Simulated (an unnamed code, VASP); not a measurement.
One calculation of Mg3Mn, two programs

File INCAR:

```
ALGO = Normal ; EDIFF = 1E-7
ENCUT = 520 ; GGA = PE
ISIF = 2 ; ISMEAR = -1
ISPIN = 2 ; LASPH = T
LCHARG = T ; LELF = T
LMAXMIX = 4 ; LORBIT = 11
LREAL = F ; LVHAR = T
LWAVE = F ; MAGMOM = 4 0 0 0
NBANDS = 22 ; NELM = 100
PREC = Accurate ; SIGMA = 0.05
```

KPOINTS

```
k-points
0
Gamma
  9 6 5
```

File POSCAR:

```
Mg3Mn
1.0
    3.0951430000      0.0000000000      0.0000000000
    0.0000000000      4.9004680000      0.0000000000
    0.0000000000      0.0000000000      5.3014530000
Mn Mg
1 3
Direct
    0.0141720000      0.0111230000      0.1685540000
    0.0052160000      0.4981020000      0.8383710000
    0.4908100000      0.4943660000      0.3242190000
    0.4903730000     -0.0071520000      0.6660450000
```

File input.yaml:

```yaml
crystal:
  lattice:
    - [3.095143, 0.0, 0.0]
    - [0.0, 4.900468, 0.0]
    - [0.0, 0.0, 5.301453]
  atoms:
    - { symbol: Mn, position: [0.014172, 0.011123, 0.168554], spin: 4.0 }
    - { symbol: Mg, position: [0.005216, 0.498102, 0.838371] }
    - { symbol: Mg, position: [0.49081, 0.494366, 0.324219] }
    - { symbol: Mg, position: [0.490373, -0.007152, 0.666045] }
hamiltonian:
  xc: pbe
  pseudopotentials: { kind: paw }
magnetization:
  spin_polarized: true
kpoints:
  mp_grid: { grid: [9, 6, 5] }
scf:
  occupations: { method: fermi_dirac, width: 0.05 }
output:
  forces: true
  stress: true
  eigenvalues: true
  write_density: true
  write_potential: true
  elf: true
  volumetric_format: npy
```

Change from the starting cell: atoms moved at random, drawn with an rms of 0.05 Å.

Alike in both runs: task single point; functional PBE; k mesh 9 × 6 × 5; occupations fermi-dirac, width 0.05 eV; collinear spin, ferromagnetic start.

```csv
,VASP,unnamed code
version,VASP 6.6.1,unnamed code
potentials or method,"VASP PAW PBE potentials, release 64 (Mn_pv, Mg)",unnamed-code PAW
plane-wave cutoff (eV),520,420
valence electrons in the cell,19,45
```

|  | VASP | unnamed code | unnamed code less VASP |
| --- | --- | --- | --- |
| gap on the k mesh at the Fermi level (eV) | none | none | - |
| pressure (GPa) | -0.1 | 0.0 | +0.09 |
| largest component of the traceless stress (GPa) | 0.18 | 0.18 | 0.000 |
| rms of the force components (eV/Å) | 0.126 | 0.127 | +0.0003 |
| net moment per atom (μB) | 0.93 | 0.93 | 0.000 |
| size of the moment on the site where the two differ most (μB) | 3.71 | 3.79 | +0.081 |

Site moments also hang on the region over which each program counts them. Atom by atom the forces differ by 0.001 eV/Å (rms over components). A gap of «none» marks a metal or a gap that the smearing closes. With one functional, cell and mesh, what is left measures potentials, basis and numerics. The two sets of potentials don't hold the same shells in valence.

How long it took:

- unnamed code: 75 s of wall time on 2 threads of an Intel Xeon at 2.5 GHz (Skylake/Cascade Lake), started by `dft run input.yaml --threads 2 --pin off --max-ram 5120MiB --backend cpu --events-out ev --progress --plain --runs-dir out`.

Each run was timed once on a shared host, so it is rough. A run may also have computed things that aren't shown. The unnamed code was a development build.
